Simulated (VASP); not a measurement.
Write the native input for VASP 6.6.1 that does the following.

| Property | Result |
| --- | --- |
| Task | single point |
| Functional | PBE |
| Potentials or basis | VASP PAW PBE potentials, release 64 (Er, Pd) |
| Cutoff | 520 eV |
| k mesh | 10 × 10 × 10 |
| Occupations | fermi-dirac, width 0.05 eV |
| Spin | collinear spin, ferromagnetic start |
| Starting moments | [3.0, 0.0, 0.0] μB |
| Further INCAR settings | ALGO = Normal; EDIFF = 1e-07; NBANDS = 32 |

The structure of ErPd2 lies in POSCAR:

```
ErPd2
1.0
   -1.9617642200      1.9617642200      4.0888222700
    1.9617642200     -1.9617642200      4.0888222700
    1.9617642200      1.9617642200     -4.0888222700
Er Pd
1 2
Direct
    0.0000000000      0.0000000000      0.0000000000
    0.2500000000      0.7500000000      0.5000000000
    0.7500000000      0.2500000000      0.5000000000
```

The cell comes from a database or a generator and needn't be the stable form of this composition.

These files were run (other wordings do the same):

INCAR

```
  PREC = Accurate
  ENCUT = 520
  EDIFF = 1E-7
  ISMEAR = -1
  SIGMA = 0.05
  LREAL = F
  LASPH = T
  NELM = 100
  ALGO = Normal
  ISIF = 2
  LWAVE = F
  LCHARG = F
  ISPIN = 2
  MAGMOM = 3 0 0
  LORBIT = 11
  LMAXMIX = 6
  GGA = PE
  NBANDS = 32
```

KPOINTS

```
regular mesh
0
Gamma
  10 10 10
```

Potentials or basis: VASP PAW PBE potentials, release 64 (Er, Pd).

Launch:

```sh
$ cat potpaw_PBE.64/Er/POTCAR potpaw_PBE.64/Pd/POTCAR > POTCAR
$ mpirun -np 1 vasp_std > vasp.out
```

Results of the run:

```yaml
Pressure: 4.8 GPa
Band_gap_on_the_k_mesh: none (metal or under the smearing width)
Net_moment: 2.72 μB per cell
Site_moments: Er +2.60; Pd +0.04 μB
Valence_electrons_inside_the_program's_atomic_spheres: Er 19.65; Pd 9.51
```

Caveat: the magnetic or orbital state may not be the lowest; spin-orbit coupling is left out, which moves the levels of the heavy elements; without U or exact exchange the f levels are misplaced, which can close gaps and shift moments and volumes.

Run time: 24 min on 1 thread of AMD EPYC 9R45 96-Core Processor (Zen 5), on a shared host, peak memory 0.52 GiB.
